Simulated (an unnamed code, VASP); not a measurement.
## Cross-check of Al4Si5O16 (amorphous 71SiO2-29Al2O3 (mol %)) between VASP and the unnamed code

One calculation is typed for both programs; each brings its own data sets. How far apart do they land? Of the first pair: The structure shown is the start of the unnamed-code relaxation below; VASP solves that cell, so the two are compared at the walk's first step.

Method: plane waves, with VASP 6.6.1 beside it; PBE, in the unnamed code.

### 1. The starting structure

The cell holds 100 atoms: 20 Si, 16 Al and 64 O. Its edges and angles: a = 11.055 Å, b = 11.055 Å, c = 11.055 Å, α = 90.0°, β = 90.0°, γ = 90.0°. As first built, before any earlier steps moved the atoms or strained the cell (in the runner's words): 100 atoms (20 Si, 16 Al, 64 O) placed at random at 2.48 g/cm^3, melted at 5000 K for 10 ps at fixed volume with the Morse and Coulomb pair potential with partial charges (Pedone, Malavasi, Menziani, Cormack and Segre, J. Phys. Chem. B 110, 11780 (2006)). Quenched from 5000 K to 300 K at 50 K/ps and fixed volume, held 5 ps, then minimised at fixed cell.

### 2. The unnamed code: relaxation, PBE

The unnamed code runs on its default PAW (the set named soft_2) files.

The two programs are compared at the cell with which this relaxation starts, whose forces are those of its first step.

input.yaml reads:

```yaml
crystal:
  lattice:
    - [11.055, 0.0, 0.0]
    - [0.0, 11.055, 0.0]
    - [0.0, 0.0, 11.055]
  atoms:
    - { symbol: Si, position: [0.95571, 0.28555, 0.40382] }
    - { symbol: Si, position: [0.74846, 0.85932, 0.83601] }
    - { symbol: Si, position: [0.75205, 0.65737, 0.64063] }
    - { symbol: Si, position: [0.80317, 0.27795, 0.85722] }
    - { symbol: Si, position: [0.26943, 0.95004, 0.96609] }
    - { symbol: Si, position: [0.04541, 0.91766, 0.14711] }
    - { symbol: Si, position: [0.43708, 0.42683, 0.07225] }
    - { symbol: Si, position: [0.19273, 0.21124, 0.98006] }
    - { symbol: Si, position: [0.38165, 0.29761, 0.59624] }
    - { symbol: Si, position: [0.17725, 0.72185, 0.80974] }
    - { symbol: Si, position: [0.72378, 0.13662, 0.39089] }
    - { symbol: Si, position: [0.44734, 0.65526, 0.7773] }
    - { symbol: Si, position: [0.15192, 0.88418, 0.40136] }
    - { symbol: Si, position: [0.51912, 0.34212, 0.3562] }
    - { symbol: Si, position: [0.14935, 0.32483, 0.73733] }
    - { symbol: Si, position: [0.83418, 0.0737, 0.65664] }
    - { symbol: Si, position: [0.32465, 0.67559, 0.30238] }
    - { symbol: Si, position: [0.53927, 0.3818, 0.81293] }
    - { symbol: Si, position: [0.94126, 0.46353, 0.61411] }
    - { symbol: Si, position: [0.67752, 0.87581, 0.27937] }
    - { symbol: Al, position: [0.16822, 0.49284, 0.98457] }
    - { symbol: Al, position: [0.96697, 0.67979, 0.44773] }
    - { symbol: Al, position: [0.67516, 0.49004, 0.19291] }
    - { symbol: Al, position: [0.40105, 0.17608, 0.18007] }
    - { symbol: Al, position: [0.48998, 0.78644, 0.50515] }
    - { symbol: Al, position: [0.35357, 0.04937, 0.45725] }
    - { symbol: Al, position: [0.91635, 0.14463, 0.05475] }
    - { symbol: Al, position: [0.61284, 0.62103, 0.3863] }
    - { symbol: Al, position: [0.98265, 0.8419, 0.62148] }
    - { symbol: Al, position: [0.9631, 0.71069, 0.97207] }
[... 64 atom lines left out ...]
    - { symbol: O, position: [0.00994, 0.78243, 0.10455] }
    - { symbol: O, position: [0.65658, 0.91398, 0.93184] }
    - { symbol: O, position: [0.10209, 0.63413, 0.91173] }
    - { symbol: O, position: [0.30935, 0.48663, 0.04514] }
    - { symbol: O, position: [0.51758, 0.10945, 0.10308] }
    - { symbol: O, position: [0.05154, 0.80875, 0.476] }
kpoints:
  mp_grid: { grid: [1, 1, 1] }
hamiltonian:
  xc: pbe
scf:
  occupations: { method: fermi_dirac, width: 0.025 }
output:
  forces: true
relax:
  f_tol: 0.04
  max_steps: 250
  cell: {}
```

On the command line:

```bash
dft run input.yaml --threads 4 --pin off --max-ram 8192MiB --backend cpu --events-out ev --progress --plain --runs-dir out
```

Numbers of over 12 decimals in the logs are rounded to 6 here.

The log of the run:

```text
Engine: dft, aarch64-unknown-linux-gnu
Pseudopotentials: kind: paw
Pseudopotential: Si, paw, valence charge 4, recommended cutoff 420 eV (normal), Si.paw
Pseudopotential: Al, paw, valence charge 3, recommended cutoff 420 eV (normal), Al.paw
Pseudopotential: O, paw, valence charge 6, recommended cutoff 420 eV (normal), O.paw
Functional definition: PBE
  parameter kappa = 0.804
  parameter beta = 0.066725
  exchange = pbe_x(kappa = kappa, mu = beta*pi^2/3)
  correlation = pbe_c(beta = beta)
Crystal: 100 atoms, lattice volume = 1351.065 Å³
Basis set: ecut = 420 eV, 26529 PW (Γ), exchange–correlation on 150×150×150 points (8 copies of the dense FFT grid, shifted against one another)
Bands: 356, of which v1, the nominal top of the filled ones, is band 256 counted from 1 (255 counted from 0)
Symmetry: 1 space group operations
Space group: P1 (ITA 1), of the structure as read, at distance tolerance 1.1e-4 Å
k-points: 1
Non-local potential: Si, projectors of the file, l = 0: 2, l = 1: 2, l = 2: 2
Non-local potential: Al, projectors of the file, l = 0: 2, l = 1: 2, l = 2: 1
Non-local potential: O, projectors of the file, l = 0: 2, l = 1: 2, l = 2: 1
PAW form: soft (Blöchl's): semilocal exchange-correlation on the pseudo side does not see the compensation charge
PAW one-centre angular grid: Si, 110 points (default); XC on 64 Gauss nodes
PAW one-centre angular grid: Al, 110 points (default); XC on 64 Gauss nodes
PAW one-centre angular grid: O, 110 points (default); XC on 64 Gauss nodes
Initial density: superposition of atomic densities (neutral atoms: chi_scale 0, normalization atom), corrected by the library's trained network
Initial wavefunctions: pseudopotential atomic-orbital guess
Functional: x = pbe(κ = 0.804, μ = 0.219515), c = pbe(β = 0.066725)
SCF iter   1: F=—  HF=-57741.327572 eV  |F-HF|=—  |Δ(HF+E_count)|=         —  Δρ=2.08e-3  dr2=7.32e-2  ethr=1.77e-3  ⟨swp⟩=6.0  Hψ=1697  notcnv=0  defer=47
preconditioner: auto → Resta (q_TF=auto, 2.321 Å⁻¹)  ε∞=3.1  [insulator: Δε(μ)=3.302 eV  Ē_g=15.842 eV  σ=0.025 eV  W_gap=1.00  n_scr=256 (ndim 8)  ℏωp=22.9 eV  f_vac=0.158  D(μ)=0.00/eV (n_scr^D=0)  ε∞_Penn≈3.1]
SCF iter   2: F=—  HF=-57741.333717 eV  |F-HF|=—  |Δ(HF+E_count)|=   6.14e-3  Δρ=1.13e-3  dr2=2.03e-2  ethr=1.43e-5  ⟨swp⟩=2.0  Hψ=598  notcnv=0  defer=94
SCF iter   3: F=—  HF=-57741.336313 eV  |F-HF|=—  |Δ(HF+E_count)|=   2.60e-3  Δρ=5.62e-4  dr2=5.16e-3  ethr=3.96e-6  ⟨swp⟩=3.0  Hψ=465  notcnv=0  defer=94
SCF iter   4: F=—  HF=-57741.335628 eV  |F-HF|=—  |Δ(HF+E_count)|=   6.85e-4  Δρ=1.49e-4  dr2=3.85e-4  ethr=1.01e-6  ⟨swp⟩=2.0  Hψ=515  notcnv=0  defer=94
SCF iter   5: F=—  HF=-57741.335665 eV  |F-HF|=—  |Δ(HF+E_count)|=   3.75e-5  Δρ=8.82e-5  dr2=9.46e-5  ethr=7.52e-8  ⟨swp⟩=2.0  Hψ=515  notcnv=0  defer=94
SCF iter   6: F=—  HF=-57741.333600 eV  |F-HF|=—  |Δ(HF+E_count)|=   2.07e-3  Δρ=3.42e-5  dr2=1.46e-5  ethr=1.85e-8  ⟨swp⟩=2.0  Hψ=517  notcnv=0  defer=94
SCF iter   7: F=—  HF=-57741.333599 eV  |F-HF|=—  |Δ(HF+E_count)|=   8.03e-7  Δρ=9.60e-6  dr2=1.76e-6  ethr=2.86e-9  ⟨swp⟩=2.0  Hψ=458  notcnv=0  defer=94
SCF iter   8: F=—  HF=-57741.333600 eV  |F-HF|=—  |Δ(HF+E_count)|=   7.09e-7  Δρ=7.79e-6  dr2=6.64e-7  ethr=3.43e-10  ⟨swp⟩=2.0  Hψ=515  notcnv=0  defer=94
SCF iter   9: F=-57741.333600 eV  HF=-57741.333600 eV  |F-HF|=4.98e-9  |Δ(HF+E_count)|=   1.21e-7  Δρ=1.58e-6  dr2=3.72e-8  ethr=1.95e-11  ⟨swp⟩=2.0  Hψ=1131  notcnv=0
SCF 1 converged in 9 iterations: F = -57741.333600 eV  dr2 = 3.72e-8
  greatest PAW one-centre occupation: 0.866 electrons in one spin orbital (limit 2), on the O atom at site 93 (counted from 0), in its partial waves of l = 0
relax step   1: F+E_penalty+E_count = -57741.33359951 eV  Δ(F+E_penalty+E_count) = +0.000e0 eV  max|allowed force component| = 2.338e0 eV/Å  Δτ_max = 0.0000 Å  P = +3.088 GPa  Ω = 1351.065 Å³  (9 SCF iters, dr2 threshold 1.00e-7 eV, accepted)
Crystal: 100 atoms, lattice volume = 1355.373 Å³
Basis set: ecut = 420 eV, 26479 PW (Γ), exchange–correlation on 150×150×150 points (8 copies of the dense FFT grid, shifted against one another)
Initial density: handed on by an earlier stage of this run
Initial wavefunctions: those handed on with the density
iter 1 solved again at ethr=6.42e-5 eV; its pass at ethr=3.10e-3 eV (dr2=3.29e-1 eV) is discarded
SCF iter   1: F=—  HF=-57743.210468 eV  |F-HF|=—  |Δ(HF+E_count)|=         —  Δρ=5.54e-3  dr2=3.29e-1  ethr=6.42e-5  ⟨swp⟩=7.0  Hψ=1784  notcnv=0
preconditioner: auto → Resta (q_TF=auto, 2.320 Å⁻¹)  ε∞=3.1  [insulator: Δε(μ)=3.283 eV  Ē_g=15.798 eV  σ=0.025 eV  W_gap=1.00  n_scr=260 (ndim 8)  ℏωp=22.8 eV  f_vac=0.158  D(μ)=0.00/eV (n_scr^D=0)  ε∞_Penn≈3.1]
SCF iter   2: F=—  HF=-57743.138635 eV  |F-HF|=—  |Δ(HF+E_count)|=   7.18e-2  Δρ=2.79e-3  dr2=8.13e-2  ethr=6.42e-5  ⟨swp⟩=5.0  Hψ=673  notcnv=0
[...]
0.003086       0.013223       0.000221
        0.013225       0.013635      -0.014214
        0.000222      -0.014218      -0.007775
  P = ⅓ Tr σ = 0.0030 GPa (0.030 kbar)
--- Relaxed structure (14 steps of the walk, 14 accepted, 2 SCFs on fresh bases) ---
  F+E_penalty+E_count = -57746.09735117 eV   max|allowed force component| = 3.008e-2 eV/Å   (the final SCF, on the basis selected at the relaxed cell)
  cell:  # Å, volume = 1322.2305 Å³
    - [10.952540, 0.456657, -0.122543]
    - [0.456657, 10.975609, -0.213588]
    - [-0.122543, -0.213588, 11.023718]
  atoms:
    - { symbol: Si, position: [0.962035, 0.288087, 0.401273] }
    - { symbol: Si, position: [0.749218, 0.875726, 0.819514] }
    - { symbol: Si, position: [0.756721, 0.684454, 0.616308] }
    - { symbol: Si, position: [0.801037, 0.280433, 0.854418] }
    - { symbol: Si, position: [0.240702, 0.959996, 0.986612] }
    - { symbol: Si, position: [0.030484, 0.937972, 0.157977] }
    - { symbol: Si, position: [0.458062, 0.404939, 0.070515] }
    - { symbol: Si, position: [0.168934, 0.222720, 0.998283] }
    - { symbol: Si, position: [0.369737, 0.292117, 0.591899] }
    - { symbol: Si, position: [0.159058, 0.723340, 0.832696] }
    - { symbol: Si, position: [0.735714, 0.132130, 0.388119] }
    - { symbol: Si, position: [0.428628, 0.641943, 0.799511] }
    - { symbol: Si, position: [0.144884, 0.883604, 0.400095] }
    - { symbol: Si, position: [0.514953, 0.342162, 0.359263] }
    - { symbol: Si, position: [0.149743, 0.328090, 0.740570] }
    - { symbol: Si, position: [0.859314, 0.080721, 0.648422] }
    - { symbol: Si, position: [0.331263, 0.671164, 0.300196] }
    - { symbol: Si, position: [0.525604, 0.360952, 0.808547] }
    - { symbol: Si, position: [0.945475, 0.469742, 0.605667] }
    - { symbol: Si, position: [0.673652, 0.877749, 0.247569] }
    - { symbol: Al, position: [0.188660, 0.499076, 0.985450] }
    - { symbol: Al, position: [0.992130, 0.675624, 0.458318] }
    - { symbol: Al, position: [0.701129, 0.446316, 0.202053] }
    - { symbol: Al, position: [0.396082, 0.168683, 0.183060] }
    - { symbol: Al, position: [0.482997, 0.761590, 0.541027] }
    - { symbol: Al, position: [0.370607, 0.030122, 0.452359] }
    - { symbol: Al, position: [0.885802, 0.190853, 0.084400] }
    - { symbol: Al, position: [0.607686, 0.632885, 0.362915] }
    - { symbol: Al, position: [0.977648, 0.858900, 0.631213] }
    - { symbol: Al, position: [0.948585, 0.714291, 0.990400] }
    - { symbol: Al, position: [0.463141, 0.776073, 0.064543] }
    - { symbol: Al, position: [0.931895, 0.429721, 0.045969] }
    - { symbol: Al, position: [0.101463, 0.498891, 0.263282] }
    - { symbol: Al, position: [0.859052, 0.667695, 0.211946] }
    - { symbol: Al, position: [0.546632, 0.993035, 0.00749117] }
    - { symbol: Al, position: [0.141495, 0.115489, 0.568865] }
    - { symbol: O, position: [0.599008, 0.456951, 0.341322] }
    - { symbol: O, position: [0.024149, 0.376399, 0.310737] }
    - { symbol: O, position: [0.889425, 0.368117, 0.512642] }
    - { symbol: O, position: [0.208915, 0.092442, 0.924500] }
    - { symbol: O, position: [0.168935, 0.969012, 0.113860] }
    - { symbol: O, position: [0.809552, 0.819280, 0.218387] }
    - { symbol: O, position: [0.639712, 0.666644, 0.524460] }
    - { symbol: O, position: [0.603856, 0.790997, 0.330491] }
    - { symbol: O, position: [0.612269, 0.226790, 0.386948] }
    - { symbol: O, position: [0.061241, 0.764357, 0.729948] }
    - { symbol: O, position: [0.180543, 0.345093, 0.895680] }
    - { symbol: O, position: [0.698072, 0.771090, 0.724827] }
    - { symbol: O, position: [0.084420, 0.472496, 0.100544] }
    - { symbol: O, position: [0.991431, 0.631678, 0.304114] }
    - { symbol: O, position: [0.257421, 0.377022, 0.658330] }
    - { symbol: O, position: [0.264266, 0.237153, 0.107870] }
    - { symbol: O, position: [0.475837, 0.273293, 0.696711] }
    - { symbol: O, position: [0.440487, 0.655949, 0.409307] }
    - { symbol: O, position: [0.860031, 0.200667, 0.733837] }
    - { symbol: O, position: [0.851037, 0.806945, 0.903989] }
    - { symbol: O, position: [0.384432, 0.089614, 0.312172] }
    - { symbol: O, position: [0.829030, 0.353539, 0.143174] }
    - { symbol: O, position: [0.590316, 0.871695, 0.114324] }
    - { symbol: O, position: [0.671281, 0.339476, 0.802783] }
[...]
- { symbol: O, position: [0.866364, 0.755903, 0.548326] }
    - { symbol: O, position: [0.925954, 0.043131, 0.126061] }
    - { symbol: O, position: [0.016876, 0.800845, 0.103181] }
    - { symbol: O, position: [0.638791, 0.958770, 0.881010] }
    - { symbol: O, position: [0.089024, 0.632997, 0.925551] }
    - { symbol: O, position: [0.332913, 0.490505, 0.051467] }
    - { symbol: O, position: [0.514001, 0.125927, 0.085095] }
    - { symbol: O, position: [0.073646, 0.804205, 0.496176] }
```

It took 3.8 min on 4 threads of Arm Neoverse V1, shared host; peak memory 1.6 GiB.

### 3. VASP: single point, PBE, start cell, pair 1

The same cell, functional, mesh and smearing now go to VASP, with its own data sets.

Lines of VASP's logs that name or quote its potential files are left out.

INCAR reads:

```
SYSTEM = Al4Si5O16
PREC = Accurate
ENCUT = 520
EDIFF = 1E-06
NELM = 120
ISMEAR = -1
SIGMA = 0.025
LREAL = Auto
ALGO = Normal
GGA = PE
NBANDS = 328
LORBIT = 11
LWAVE = .FALSE.
LCHARG = .FALSE.
ISIF = 2
LASPH = .TRUE.
GGA_COMPAT = .FALSE.
EFERMI = MIDGAP
NCORE = 2
```

POSCAR reads:

```
Al4Si5O16
1.0
   11.0550000000      0.0000000000      0.0000000000
    0.0000000000     11.0550000000      0.0000000000
    0.0000000000      0.0000000000     11.0550000000
Si Al O
20 16 64
Direct
    0.9557123474      0.2855540479      0.4038172773
    0.7484577114      0.8593215739      0.8360108548
    0.7520488467      0.6573677069      0.6406331976
    0.8031659882      0.2779466305      0.8572229760
    0.2694255993      0.9500407056      0.9660877431
    0.0454093171      0.9176571687      0.1471099050
    0.4370782451      0.4268294889      0.0722478517
    0.1927272727      0.2112437811      0.9800633198
    0.3816463139      0.2976119403      0.5962369968
    0.1772501131      0.7218543645      0.8097421981
    0.7237810945      0.1366169154      0.3908909995
    0.4473360470      0.6552600633      0.7773043872
    0.1519222071      0.8841791045      0.4013568521
    0.5191225690      0.3421166893      0.3562008141
    0.1493532338      0.3248303935      0.7373315242
    0.8341836273      0.0737042062      0.6566440525
    0.3246494799      0.6755857078      0.3023790140
    0.5392672999      0.3818000905      0.8129262777
    0.9412573496      0.4635278155      0.6141112619
    0.6775214835      0.8758118498      0.2793668024
    0.1682225237      0.4928358209      0.9845680687
    0.9669742198      0.6797919493      0.4477340570
    0.6751605608      0.4900407056      0.1929081863
    0.4010492990      0.1760832203      0.1800723654
    0.4899773858      0.7864405246      0.5051469923
    0.3535685210      0.0493713252      0.4572501131
    0.9163455450      0.1446313885      0.0547535052
    0.6128358209      0.6210312076      0.3862957938
    0.9826503844      0.8418995929      0.6214834916
    0.9631026685      0.7106919946      0.9720669380
[... 64 atom lines left out ...]
    0.0099412031      0.7824332881      0.1045499774
    0.6565807327      0.9139755767      0.9318407960
    0.1020895522      0.6341293532      0.9117322479
    0.3093532338      0.4866304839      0.0451379466
    0.5175757576      0.1094527363      0.1030755314
    0.0515422886      0.8087471732      0.4760018091
```

KPOINTS reads:

```
Automatic mesh
0
Gamma
1 1 1
0 0 0
```

The projector-augmented-wave data sets are Si, Al and O (PBE family, release 64).

On the command line:

```bash
mpirun -np 8 vasp_gam
```

The log of the run:

```text
[banner, memory and clock lines left out]
running    8 mpi-ranks, on    1 nodes
[...]
LDA part: xc-table for (Slater+PW92), standard interpolation
 POSCAR, INCAR and KPOINTS ok, starting setup
[...]
entering main loop
       N       E                     dE             d eps       ncg     rms          rms(c)
DAV:   1     0.451412456154E+04    0.45141E+04   -0.30019E+05   672   0.152E+03
DAV:   2    -0.467711712222E+03   -0.49818E+04   -0.48250E+04   808   0.366E+02
DAV:   3    -0.863811610289E+03   -0.39610E+03   -0.39335E+03   784   0.110E+02
DAV:   4    -0.871573551975E+03   -0.77619E+01   -0.77342E+01   768   0.168E+01
[...]
DAV:  17    -0.754877891207E+03    0.11454E-04   -0.11769E-04   776   0.292E-02    0.198E-02
DAV:  18    -0.754877887603E+03    0.36037E-05   -0.58100E-05   776   0.212E-02    0.911E-03
DAV:  19    -0.754877887299E+03    0.30438E-06   -0.98369E-06   760   0.752E-03
   1 F= -.75487789E+03 E0= -.75487789E+03  d E =0.000000E+00
```

From OUTCAR (step 3):

```text
  Total       23.6286352     42.7798387     13.5017902     14.7542879     -5.9532997     -2.7770752
  in kB       28.0203127     50.7310071     16.0112669     17.4965570     -7.0597950     -3.2932294
  external PRESSURE =      31.5875289 kB  Pullay stress =       0.0000000 kB

 POSITION                                       TOTAL-FORCE (eV/Angst)
 -----------------------------------------------------------------------------------
     10.56540      3.15680      4.46420        -0.064833      0.323079      1.947922
      8.27420      9.49980      9.24210         1.240303     -0.572339     -0.446445
      8.31390      7.26720      7.08220         1.901958      0.637133     -0.420561
      8.87900      3.07270      9.47660         0.657416     -0.509269      0.512794
      2.97850     10.50270     10.68010        -1.507282      0.116965      0.577909
      0.50200     10.14470      1.62630         1.864320     -0.015744     -1.445278
      4.83190      4.71860      0.79870         1.026948     -0.397829      0.326994
      2.13060      2.33530     10.83460         0.155788     -1.250631      0.002189
      4.21910      3.29010      6.59140        -0.203447     -0.461008      0.277200
      1.95950      7.98010      8.95170         0.796781      0.892990      0.546334
[...]
8.96800      9.16510      2.75670         0.761012      0.771186     -0.017650
      7.38440      6.84360      5.88870        -1.320419     -0.370673     -0.314435
      6.83690      8.81860      4.30230        -0.508632     -0.928159      1.031347
[...]
-----------------------------------------------------------------------------------
    total drift:                               -0.008806     -0.020624     -0.041810

  FREE ENERGIE OF THE ION-ELECTRON SYSTEM (eV)
  ---------------------------------------------------
  free  energy   TOTEN  =      -754.8778872989 eV

  energy  without entropy=     -754.8778872989  energy(sigma->0) =     -754.87788730

[... 3 further parts left out ...]
[key lines of the parts left out:]
E-fermi :   3.7424
```

The run ends at a pressure of 3.16 GPa, with forces up to 2.4 eV/Å.

### 4. Comparison

Known differences besides the potentials themselves: the cutoff is 420 eV in the unnamed code and 520 eV in VASP (PREC = Accurate, projectors in real space). Total energies have different zeros and are not compared.

Forces on 10 of the 100 atoms, those with the largest forces and the largest differences (eV/Å; atoms numbered as in POSCAR):

| atom | unnamed code x, y, z | VASP x, y, z |
| --- | --- | --- |
| Si1 | -0.040, 0.330, 1.978 | -0.065, 0.323, 1.948 |
| Si3 | 1.923, 0.636, -0.446 | 1.902, 0.637, -0.421 |
| Si4 | 0.682, -0.521, 0.586 | 0.657, -0.509, 0.513 |
| Si6 | 1.853, -0.034, -1.480 | 1.864, -0.016, -1.445 |
| Si15 | 0.509, -1.371, -0.932 | 0.498, -1.309, -0.895 |
| Si19 | -0.234, 0.726, -2.338 | -0.238, 0.706, -2.267 |
| O52 | 0.615, 1.190, 0.880 | 0.689, 1.192, 0.943 |
| O81 | -1.570, -0.733, 0.162 | -1.594, -0.756, 0.181 |
| O89 | -0.116, 1.046, -0.223 | -0.054, 1.081, -0.194 |
| O91 | -0.481, -0.841, 1.551 | -0.472, -0.854, 1.556 |

The forces differ by 23 meV/Å r.m.s., which is 3.5 % of the r.m.s. force of 0.667 eV/Å (both taken over all components).

### 5. The unnamed code: relaxation, PBE

This run makes the geometry at which the two programs are then compared. The cell compared in this pair holds 1322.23 Å³, against 1351.06 Å³ for the pair before.

The structure compared here is the end of the unnamed-code relaxation.

This is the run of step 2 again, met here at its other cell.

(Part 1 of 2 ends here.)

[Lines on the potential files, build, host, timing and source positions are cut from VASP's logs without a mark.]

[Logs are printed without paths, hosts, clocks, repeated set-up lines and the standing remarks that a program may print on its own settings, such as how far it seeks lower states.]

[Hosts, paths, dates, database ids (printed as entryN), source tags and the programs' standing remarks are cut or masked in the printed files.]

[VASP runs that did not converge can be left out without a line of their own.]
